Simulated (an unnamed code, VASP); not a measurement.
## AgBr: VASP beside the unnamed code

Wanted: the spread between two codes on one cell, functional and k mesh.

Program: the unnamed code. Level of theory: plane waves, with VASP 6.6.1 beside it; band structure at HSE06 and band structure at HSE06, spin-orbit coupling. Results are calculated unless marked as measured.

The database entry behind the starting cell differs from later determinations by our own check (about 0.6 % short of the room-temperature cell), so it need not match the best structure at ambient conditions.

## Step 1: The starting structure

Symmetry: Fm-3m, No. 225, cubic system. Conventional cell: a = 5.740 Å, b = 5.740 Å, c = 5.740 Å, α = 90.00°, β = 90.00°, γ = 90.00°. Ag has 6 Br at 2.87 Å nearest. Nearest to Br lie 6 Ag at 2.87 Å. Farther neighbours and most contacts between anions are not listed.

Coordinates:

```cif
data_structure
_symmetry_space_group_name_H-M 'P 1'
_symmetry_Int_Tables_number 1
_cell_length_a 4.0590
_cell_length_b 4.0590
_cell_length_c 4.0590
_cell_angle_alpha 60.000
_cell_angle_beta 60.000
_cell_angle_gamma 60.000
_cell_volume 47.29
loop_
_atom_site_label
_atom_site_type_symbol
_atom_site_fract_x
_atom_site_fract_y
_atom_site_fract_z
_atom_site_occupancy
Ag1 Ag 0.00000 0.00000 0.00000 1
Br2 Br 0.50000 0.50000 0.50000 1
```

## Step 2: VASP: band structure, HSE06

The same path points are solved in both programs, so levels can be compared one by one.

Lines of VASP's logs that name or quote its potential files are left out.

The run reads the wave functions of an earlier VASP run, which isn't shown here.

Input file INCAR:

```
SYSTEM = AgBr
PREC = Accurate
ENCUT = 400
EDIFF = 1E-06
NELM = 100
ISMEAR = 0
SIGMA = 0.02
LREAL = .FALSE.
ALGO = Normal
LHFCALC = .TRUE.
AEXX = 0.25
GGA = PE
HFSCREEN = 0.2
LASPH = .TRUE.
NBANDS = 15
PRECFOCK = Fast
LORBIT = 11
LWAVE = .FALSE.
LCHARG = .FALSE.
KPAR = 4
```

Input file POSCAR:

```
AgBr
1.0
    0.0000000000      2.8701500000      2.8701500000
    2.8701500000      0.0000000000      2.8701500000
    2.8701500000      2.8701500000      0.0000000000
Ag Br
1 1
Direct
    0.0000000000      0.0000000000      0.0000000000
    0.5000000000      0.5000000000      0.5000000000
```

Input file KPOINTS:

```
Automatic mesh
0
Gamma
4 4 4
0 0 0
```

Input file KPOINTS_OPT:

```
Line mode
6
Line-mode
Reciprocal
  0.00000000   0.00000000   0.00000000 GAMMA
  0.50000000   0.00000000   0.50000000 X

  0.50000000   0.00000000   0.50000000 X
  0.50000000   0.25000000   0.75000000 W

  0.50000000   0.25000000   0.75000000 W
  0.37500000   0.37500000   0.75000000 K

  0.37500000   0.37500000   0.75000000 K
  0.00000000   0.00000000   0.00000000 GAMMA

  0.00000000   0.00000000   0.00000000 GAMMA
  0.50000000   0.50000000   0.50000000 L

  0.50000000   0.50000000   0.50000000 L
  0.62500000   0.25000000   0.62500000 U

  0.62500000   0.25000000   0.62500000 U
  0.50000000   0.25000000   0.75000000 W

  0.50000000   0.25000000   0.75000000 W
  0.50000000   0.50000000   0.50000000 L

  0.50000000   0.50000000   0.50000000 L
  0.37500000   0.37500000   0.75000000 K

  0.62500000   0.25000000   0.62500000 U
  0.50000000   0.00000000   0.50000000 X
```

PAW data sets: Ag and Br (PBE family, release 64).

Started as:

```sh
> mpirun -np 4 vasp_std
```

Numbers of over 12 decimals in the logs are rounded to 6 here.

Output:

```text
[banner, memory and clock lines left out]
running    4 mpi-ranks, on    1 nodes
 distrk:  each k-point on    1 cores,    4 groups
 distr:  one band on    1 cores,    1 groups

 POSCAR found type information on POSCAR AgBr
 POSCAR found :  2 types and       2 ions
 LDA part: xc-table for (Slater+PW92), standard interpolation
 found WAVECAR, reading the header
 POSCAR, INCAR and KPOINTS ok, starting setup
 FFT: planning ... GRIDC
 FFT: planning ... GRID_SOFT
 FFT: planning ... GRID
 reading WAVECAR
 the WAVECAR file was read successfully
 initial charge from wavefunction
 entering main loop
       N       E                     dE             d eps       ncg     rms          rms(c)
DAV:   1    -0.609385262763E+01   -0.60939E+01   -0.40578E-01   240   0.742E+00    0.127E+00
DAV:   2    -0.609190349936E+01    0.19491E-02   -0.61499E-02   240   0.303E+00    0.866E-01
DAV:   3    -0.609114445774E+01    0.75904E-03   -0.76683E-03   268   0.102E+00    0.543E-01
DAV:   4    -0.609115321092E+01   -0.87532E-05   -0.44256E-04   275   0.183E-01    0.322E-01
DAV:   5    -0.609112766548E+01    0.25545E-04   -0.36630E-05   268   0.648E-02    0.189E-01
DAV:   6    -0.609112464226E+01    0.30232E-05   -0.16566E-05   268   0.318E-02    0.115E-01
DAV:   7    -0.609112416316E+01    0.47909E-06   -0.16776E-06   239   0.114E-02
   1 F= -.60911242E+01 E0= -.60911242E+01  d E =-.376110E-25
 Start KPOINTS_OPT (optional k-point list driver)
k-point batch [1-8\60]
       N       E                     dE             ncg
DAV:   1     0.647838447129E+03   -0.22483E+04      248
DAV:   2    -0.215134032758E+03   -0.86297E+03      268
DAV:   3    -0.252363012850E+03   -0.37229E+02      282
DAV:   4    -0.252773253518E+03   -0.41024E+00      317
DAV:   5    -0.252775401592E+03   -0.21481E-02      296
DAV:   6    -0.252775417238E+03   -0.15646E-04      296
DAV:   7    -0.252775417415E+03   -0.17755E-06      211
[...]
k-point batch [57-60\60]
       N       E                     dE             ncg
DAV:   1     0.246861638483E+04   -0.20097E+04      136
DAV:   2     0.209607179497E+04   -0.37254E+03      155
DAV:   3     0.208148093179E+04   -0.14591E+02      141
DAV:   4     0.208133305517E+04   -0.14788E+00      169
DAV:   5     0.208133231872E+04   -0.73644E-03      148
DAV:   6     0.208133231355E+04   -0.51750E-05      141
DAV:   7     0.208133231349E+04   -0.60755E-07      102
```

Hardware: 4 MPI ranks of AMD EPYC 7R43 (Zen 3), shared host.

Parts of OUTCAR (step 2):

```text
ion  position               nearest neighbor table
   1  0.000  0.000  0.000-   2 2.87   2 2.87   2 2.87   2 2.87   2 2.87   2 2.87
   2  0.500  0.500  0.500-   1 2.87   1 2.87   1 2.87   1 2.87   1 2.87   1 2.87

  LATTYP: Found a face centered cubic cell.
 ALAT       =     5.7403000000

 Subroutine GETGRP returns: Found 48 space group operations
 (whereof 48 operations were pure point group operations)

The static configuration has the point symmetry O_h .

 Found      8 irreducible k-points:

   k-points           NKPTS =      8   k-points in BZ     NKDIM =     64   number of bands    NBANDS=     15

   dimension x,y,z NGX =    28 NGY =   28 NGZ =   28
   dimension x,y,z NGXF=    56 NGYF=   56 NGZF=   56

   ENCUT  =  400.0 eV  29.40 Ry    5.42 a.u.   6.62  6.62  6.62*2*pi/ulx,y,z

   NELECT =      18.0000    total number of electrons

 k-points in reciprocal lattice and weights: Automatic mesh
   0.00000000  0.00000000  0.00000000       0.016
   0.25000000  0.00000000  0.00000000       0.125
   0.50000000  0.00000000  0.00000000       0.062
   0.25000000  0.25000000  0.00000000       0.094
   0.50000000  0.25000000  0.00000000       0.375
  -0.25000000  0.25000000  0.00000000       0.188
   0.50000000  0.50000000  0.00000000       0.047
  -0.25000000  0.50000000  0.25000000       0.094

  exchange ACFDT corr.  =         0.00000000  see jH, gK, PRB 81, 115126

 average (electrostatic) potential at core
       1 -67.4045       2 -58.2705

 E-fermi :   2.8426

 k-point     1 :       0.0000    0.0000    0.0000
  band No.  band energies     occupation
    ...
      5      -0.6276      2.00000
      6      -0.6276      2.00000
      7       0.8567      2.00000
      8       0.8567      2.00000
      9       0.8567      2.00000
     10       4.7275      0.00000
     11      14.0254      0.00000
     12      14.0254      0.00000
     13      14.0254      0.00000
     14      15.1666      0.00000
    ...

 k-point     2 :       0.2500    0.0000    0.0000
  band No.  band energies     occupation
    ...
      5      -0.4819      2.00000
      6      -0.4819      2.00000
      7       0.0955      2.00000
      8       1.9212      2.00000
      9       1.9212      2.00000
     10       6.9337      0.00000
     11      11.3284      0.00000
     12      12.4239      0.00000
     13      12.4239      0.00000
     14      15.4448      0.00000
    ...

 k-point     3 :       0.5000    0.0000    0.0000
  band No.  band energies     occupation
    ...
      5      -0.3263      2.00000
      6      -0.3263      2.00000
      7       0.1645      2.00000
      8       2.6984      2.00000
      9       2.6984      2.00000
     10       7.6799      0.00000
     11      10.9022      0.00000
     12      10.9022      0.00000
     13      11.1205      0.00000
     14      16.4380      0.00000
    ...

  energy-cutoff  :      400.00
  volume of cell :       47.29
      direct lattice vectors                 reciprocal lattice vectors
     0.000000000  2.870150000  2.870150000    -0.174206923  0.174206923  0.174206923
     2.870150000  0.000000000  2.870150000     0.174206923 -0.174206923  0.174206923
     2.870150000  2.870150000  0.000000000     0.174206923  0.174206923 -0.174206923

 POSITION                                       TOTAL-FORCE (eV/Angst)
 -----------------------------------------------------------------------------------
      0.00000      0.00000      0.00000        -0.000000      0.000000     -0.000000
      2.87015      2.87015      2.87015         0.000000     -0.000000      0.000000
 -----------------------------------------------------------------------------------
    total drift:                                0.000000      0.000000      0.000000

  FREE ENERGIE OF THE ION-ELECTRON SYSTEM (eV)
  ---------------------------------------------------
  free  energy   TOTEN  =        -6.0911241632 eV

  energy  without entropy=       -6.0911241632  energy(sigma->0) =       -6.09112416

 total charge
# of ion       s       p       d       tot
------------------------------------------
    1        0.201   0.143   9.423   9.767
    2        1.606   3.263   0.022   4.891
--------------------------------------------------
tot          1.807   3.406   9.444  14.657

[... 3 further parts left out ...]
```

Spin-orbit coupling is off here; it would split degenerate levels.

## Step 3: unnamed code: band structure, HSE06

The unnamed code runs on its default PAW (the set named soft_2) files.

The same cell, functional, mesh and smearing now go to the unnamed code, which takes its cutoff from its data sets.

Input file input.yaml:

```yaml
crystal:
  lattice:
    - [0.0, 2.87015, 2.87015]
    - [2.87015, 0.0, 2.87015]
    - [2.87015, 2.87015, 0.0]
  atoms:
    - { symbol: Ag, position: [0.0, 0.0, 0.0] }
    - { symbol: Br, position: [0.5, 0.5, 0.5] }
hamiltonian:
  xc: { exchange: pbe, correlation: pbe, exx: { coeff: 0.25, omega: 0.2 } }
  pseudopotentials: { kind: paw }
kpoints:
  mp_grid: { grid: [4, 4, 4] }
  band_path:
    path:
      - [0.0, 0.0, 0.0]
      - [0.5, 0.0, 0.5]
      - [0.5, 0.2, 0.7]
      - [0.4, 0.35, 0.75]
      - [0.15, 0.15, 0.3]
      - [0.2, 0.2, 0.2]
      - [0.5, 0.5, 0.5]
      - [0.55, 0.4, 0.55]
      - [0.6, 0.25, 0.65]
      - [0.5, 0.25, 0.75]
      - [0.5, 0.5, 0.5]
      - [0.375, 0.375, 0.75]
      - [0.5, 0.0, 0.5]
    npoints: 1
scf:
  occupations: { method: gaussian, width: 0.02 }
  n_extra_bands: 7
output:
  forces: true
  stress: true
  eigenvalues: true
```

Started as:

```sh
> dft run input.yaml --threads 4 --pin off --max-ram 9216MiB --backend cpu --events-out ev --progress --plain --runs-dir out
```

Output:

```text
Warning: output.stress: scf.convergence.dr2_threshold = 1e-7 eV (the SCF's general default) is looser than the 2e-10 eV advised for a printed stress (1e-10 eV for each atom of the cell: 2). What an SCF threshold leaves in a stress goes as its square root, and in the free energy as the threshold itself, and one threshold admits the most on a small cell: [figures from the program's tests cut] Set scf.convergence.dr2_threshold to 2e-10 eV or tighter. The threshold is an SCF's pass mark: one that does not reach it within its budget of iterations ends unconverged, or closes short of it on a stop that the run arms, and scf.convergence.dr2_threshold's page says what that costs each kind of run
Warning: output.stress: scf.exx.energy_threshold = 1e-6 eV is looser than the 2e-8 eV advised for a stress under a hybrid functional (1e-8 eV for each atom of the cell: 2). Every SCF of the exchange loop can meet its threshold on dr2 while the loop round them stops early: no threshold on dr2 bounds what that leaves in the stress. Set scf.exx.energy_threshold to 2e-8 eV or tighter. The threshold is the loop's pass mark: a loop that does not reach it within its budget of cycles ends unconverged, and scf.exx.energy_threshold's page has the law
scf.n_extra_bands = 7 over 13 filled bands (N_el = 26.0): the run solves 20 bands
Engine: dft, aarch64-unknown-linux-gnu
Pseudopotentials: kind: paw
Pseudopotential: Ag, paw, valence charge 19, recommended cutoff 420 eV (normal), Ag.paw
Pseudopotential: Br, paw, valence charge 7, recommended cutoff 420 eV (normal), Br.paw
Functional definition: unnamed
  parameter a_1 = 0.25
  parameter omega_1 = 0.2/angstrom
  exchange = pbe_x + (-a_1)*pbe_x_sr(omega_1) + a_1*exact_x_sr(omega_1)
  correlation = pbe_c
Crystal: 2 atoms, lattice volume = 47.287 Å³
Basis set: ecut = 420 eV, 941 PW (Γ), exchange–correlation on 60×60×60 points (8 copies of the dense FFT grid, shifted against one another)
Bands: 20, of which v1, the nominal top of the filled ones, is band 13 counted from 1 (12 counted from 0)
Symmetry: 48 space group operations
Space group: Fm-3m (ITA 225), of the structure as read, at distance tolerance 3.6e-5 Å
k-points: 8 of 64
Non-local potential: Ag, projectors of the file, l = 0: 3, l = 1: 2, l = 2: 2, l = 3: 1
Non-local potential: Br, projectors of the file, l = 0: 2, l = 1: 2, l = 2: 2
PAW form: soft (Blöchl's): semilocal exchange-correlation on the pseudo side does not see the compensation charge
PAW frozen core: Ag, regenerated for the run's functional, and the local potential with it (the file was generated under x = pbe(κ = 0.804, μ = 0.219515), c = pbe(β = 0.066725))
PAW frozen core: Br, regenerated for the run's functional, and the local potential with it (the file was generated under x = pbe(κ = 0.804, μ = 0.219515), c = pbe(β = 0.066725))
PAW one-centre angular grid: Ag, 590 points (default); XC on 96 Gauss nodes
PAW one-centre angular grid: Br, 110 points (default); XC on 64 Gauss nodes
Initial density: superposition of atomic densities (neutral atoms: chi_scale 0, normalization atom), corrected by the library's trained network
Initial wavefunctions: pseudopotential atomic-orbital guess
Functional: x = pbe(κ = 0.804, μ = 0.219515), c = pbe(β = 0.066725), warm-up for x = pbe(κ = 0.804, μ = 0.219515) + 0.25 (exact − pbe) at short range (hse, ω = 0.2 Å⁻¹), c = pbe(β = 0.066725)
SCF iter   1: F=—  HF=-10374.320929 eV  |F-HF|=—  |Δ(HF+E_count)|=         —  Δρ=1.45e-3  dr2=7.57e-4  ethr=1.77e-3  ⟨swp⟩=10.0  Hψ=758  notcnv=0
preconditioner: auto → none  [insulator: Δε(μ)=0.650 eV  Ē_g=13.310 eV  σ=0.020 eV  W_gap=1.00  n_scr=14 (ndim 8)  ℏωp=22.9 eV  f_vac=0.022  D(μ)=0.00/eV (n_scr^D=0)]
iter 2 solved again at ethr=2.39e-7 eV; its pass at ethr=2.91e-6 eV (dr2=6.21e-5 eV) is discarded
SCF iter   2: F=—  HF=-10374.320989 eV  |F-HF|=—  |Δ(HF+E_count)|=   6.01e-5  Δρ=4.13e-4  dr2=6.18e-5  ethr=2.39e-7  ⟨swp⟩=2.1  Hψ=728  notcnv=0  defer=1
SCF iter   3: F=-10374.320998 eV  HF=-10374.320994 eV  |F-HF|=3.75e-6  |Δ(HF+E_count)|=   5.41e-6  Δρ=1.93e-4  dr2=1.10e-5  ethr=2.38e-7  ⟨swp⟩=3.0  Hψ=313  notcnv=0
SCF 1 stopped early in 3 iterations: F = -10374.320998 eV  dr2 = 1.10e-5
  greatest PAW one-centre occupation: 1.000 electrons in one spin orbital (limit 2), on the Ag atom at site 0 (counted from 0), in its partial waves of l = 0
Initial density: handed on by an earlier stage of this run
Initial wavefunctions: those handed on with the density
Functional: x = pbe(κ = 0.804, μ = 0.219515) + 0.25 (exact − pbe) at short range (hse, ω = 0.2 Å⁻¹), c = pbe(β = 0.066725)
Exchange kernel: α = 0.2500, screened, ω = 0.2000 Å⁻¹, Wigner–Seitz truncation, v(0) = 1105.4051 eV·Å³, q-mesh 4×4×4, nearest image of the exchange supercell L = 16.24 Å, pair-density grid 15×15×15, without the augmentation charges, whose exchange is taken in its separable form by FFT convolution over the k-point mesh (sized by the pseudopotential files, 24×24×24 at the most), smooth part of the exact exchange by density-matrix convolution
Frozen-core exchange: fock
SCF iter   1: F=—  HF=-10379.721251 eV  |F-HF|=—  |Δ(HF+E_count)|=         —  Δρ=9.28e-3  dr2=4.11e-2  ethr=4.23e-7  ⟨swp⟩=6.0  Hψ=752  notcnv=0
preconditioner: auto → none  [insulator: Δε(μ)=2.050 eV  Ē_g=15.375 eV  σ=0.020 eV  W_gap=1.00  n_scr=14 (ndim 8)  ℏωp=22.9 eV  f_vac=0.022  D(μ)=0.00/eV (n_scr^D=0)]
SCF iter   2: F=—  HF=-10379.710765 eV  |F-HF|=—  |Δ(HF+E_count)|=   1.05e-2  Δρ=3.80e-3  dr2=4.82e-3  ethr=4.23e-7  ⟨swp⟩=5.0  Hψ=549  notcnv=0
SCF iter   3: F=—  HF=-10379.717546 eV  |F-HF|=—  |Δ(HF+E_count)|=   6.78e-3  Δρ=2.10e-3  dr2=1.59e-3  ethr=4.23e-7  ⟨swp⟩=4.4  Hψ=496  notcnv=0
SCF iter   4: F=—  HF=-10379.717203 eV  |F-HF|=—  |Δ(HF+E_count)|=   3.43e-4  Δρ=8.04e-4  dr2=1.89e-4  ethr=4.23e-7  ⟨swp⟩=3.0  Hψ=344  notcnv=0
SCF iter   5: F=—  HF=-10379.717412 eV  |F-HF|=—  |Δ(HF+E_count)|=   2.09e-4  Δρ=3.53e-4  dr2=5.33e-5  ethr=4.23e-7  ⟨swp⟩=3.1  Hψ=326  notcnv=0
SCF iter   6: F=-10379.717397 eV  HF=-10379.717397 eV  |F-HF|=1.44e-7  |Δ(HF+E_count)|=   1.51e-5  Δρ=2.49e-5  dr2=2.30e-6  ethr=1.97e-7  ⟨swp⟩=3.0  Hψ=314  notcnv=0
SCF 2 stopped early in 6 iterations: F = -10379.717397 eV  dr2 = 2.30e-6
  greatest PAW one-centre occupation: 1.001 electrons in one spin orbital (limit 2), on the Ag atom at site 0 (counted from 0), in its partial waves of l = 1
hybrid outer 1: dexx = +9.500e-3 eV, tail = 1.99e-5 eV
Exchange kernel: α = 0.2500, screened, ω = 0.2000 Å⁻¹, Wigner–Seitz truncation, v(0) = 1105.4051 eV·Å³, q-mesh 4×4×4, nearest image of the exchange supercell L = 16.24 Å, pair-density grid 15×15×15, without the augmentation charges, whose exchange is taken in its separable form by FFT convolution over the k-point mesh (sized by the pseudopotential files, 24×24×24 at the most), smooth part of the exact exchange by density-matrix convolution
Frozen-core exchange: fock
SCF iter   1: F=—  HF=-10379.717684 eV  |F-HF|=—  |Δ(HF+E_count)|=         —  Δρ=5.26e-5  dr2=3.25e-7  ethr=3.83e-7  ⟨swp⟩=4.0  Hψ=439  notcnv=0
preconditioner: auto → none  [insulator: Δε(μ)=2.053 eV  Ē_g=15.282 eV  σ=0.020 eV  W_gap=1.00  n_scr=14 (ndim 8)  ℏωp=22.9 eV  f_vac=0.026  D(μ)=0.00/eV (n_scr^D=0)]
SCF iter   2: F=—  HF=-10379.717684 eV  |F-HF|=—  |Δ(HF+E_count)|=   3.67e-9  Δρ=1.60e-5  dr2=4.85e-8  ethr=1.22e-9  ⟨swp⟩=3.2  Hψ=335  notcnv=0
SCF iter   3: F=-10379.717684 eV  HF=-10379.717684 eV  |F-HF|=2.14e-9  |Δ(HF+E_count)|=   1.64e-8  Δρ=3.52e-6  dr2=1.11e-8  ethr=1.54e-10  ⟨swp⟩=3.0  Hψ=308  notcnv=0
SCF 3 converged in 3 iterations: F = -10379.717684 eV  dr2 = 1.11e-8
  Residual-converged pass: ⟨swp⟩=3.1  Hψ=323  notcnv=0  max |occ|·‖R‖ = 2.3e-6 eV (tolerance 2.4e-6 eV)  dr2=1.12e-8  dr2_onsite=4.42e-10  max |Δocc| = 0.0e0
hybrid outer 2: dexx = +2.548e-7 eV, tail = 3.70e-8 eV, Δε = 1.44e-3 eV (about 5.99e-5 eV left of the loop's levels)
NSCF: frozen V_eff on 13 k-points
hybrid SCF converged: 2 outer / 9 inner (+3 warm-up), last move |dexx| = 2.55e-7 eV, tail = 3.70e-8 eV
Stability not checked: this state was not tested for a lower state beside it, because the functional holds exact exchange (a hybrid, or Hartree-Fock), whose exchange loop this test does not read (fock_operator; see scf.lower_state_search)
Free energy (F): -10379.717684 eV
Frozen-core exchange: fock
Harris-Foulkes:  -10379.717684 eV  (|F-HF|=2.14e-9)
Internal energy: -10379.717684 eV  (E = F + TS)
E sigma→0 (E₀):  -10379.717684 eV
Fermi energy:    8.318966 eV
--- Per-component energies (eV) ---
  E_band       = -419.107992
  E_kinetic    = 663.054549
  E_local      = -3331.983303  (includes V_loc(G=0)·N_el)
  E_nonlocal   = 155.225566
  E_hartree    = 1462.383115
  E_xc         = -353.995976
  E_vxc        = -266.865195  (∫ρ·V_xc dr)
  E_exx        = -93.984850  (= α·E_x^exact, valence–valence)
  E_paw        = -6158.156350  (= ΣΔE_a)
  E_vpaw       = -375.339857  (= ΣTr[D̂ρ^β])
  E_aug_tail   = 0.000321  (compensation charges beyond the density's cutoff)
  E_ewald      = -2721.318514
  E_core_change = -0.942241  (= ΣΔE_core)
  E_smearing   = -0.000000  (= −TS)
  E_closure    = -0.000000  (closes the sum)
  Σ components = -10379.717684   (vs F -10379.717684, Δ=1.82e-12)
--- Forces (eV/Å), atoms counted from 1 ---
  atom   1  Ag    -0.00000000     0.00000000     0.00000000
  atom   2  Br     0.00000000    -0.00000000    -0.00000000
  max |Σ_I F_I| component: 1.84e-30 eV/Å
--- Stress (GPa, compression-positive) ---
        2.236087       0.000000      -0.000000
       -0.000000       2.236087       0.000000
        0.000000       0.000000       2.236087
  P = ⅓ Tr σ = 2.2361 GPa (22.361 kbar)
--- Band table (eV; the first three rows and the last of 8) ---
  k-point 0: bands = [... 9 lower, 3.9416, 5.4603, 5.4603, 5.4603, 9.3453, 18.6333, 18.6333, 18.6333, ... 3 higher]
  k-point 1: bands = [... 9 lower, 4.0870, 4.6783, 6.5161, 6.5161, 11.5472, 15.9254, 17.0260, 17.0260, ... 3 higher]
  k-point 2: bands = [... 9 lower, 4.2425, 4.7408, 7.2923, 7.2923, 12.2831, 15.5015, 15.5015, 15.7253, ... 3 higher]
  k-point 7: bands = [... 9 lower, 4.3506, 4.6365, 4.6365, 5.6627, 12.5631, 15.9715, 16.3544, 16.3544, ... 3 higher]
```

It took 15 s on 4 threads of Arm Neoverse V1, shared host; peak memory 0.62 GiB.

(Continued in part 2 of 2.)

[Lines on the potential files, build, host, timing and source positions are cut from VASP's logs without a mark.]

[Logs are printed without paths, hosts, clocks, repeated set-up lines and the standing remarks that a program may print on its own settings, such as how far it seeks lower states.]

[Hosts, paths, dates, database ids (printed as entryN), source tags and the programs' standing remarks are cut or masked in the printed files.]
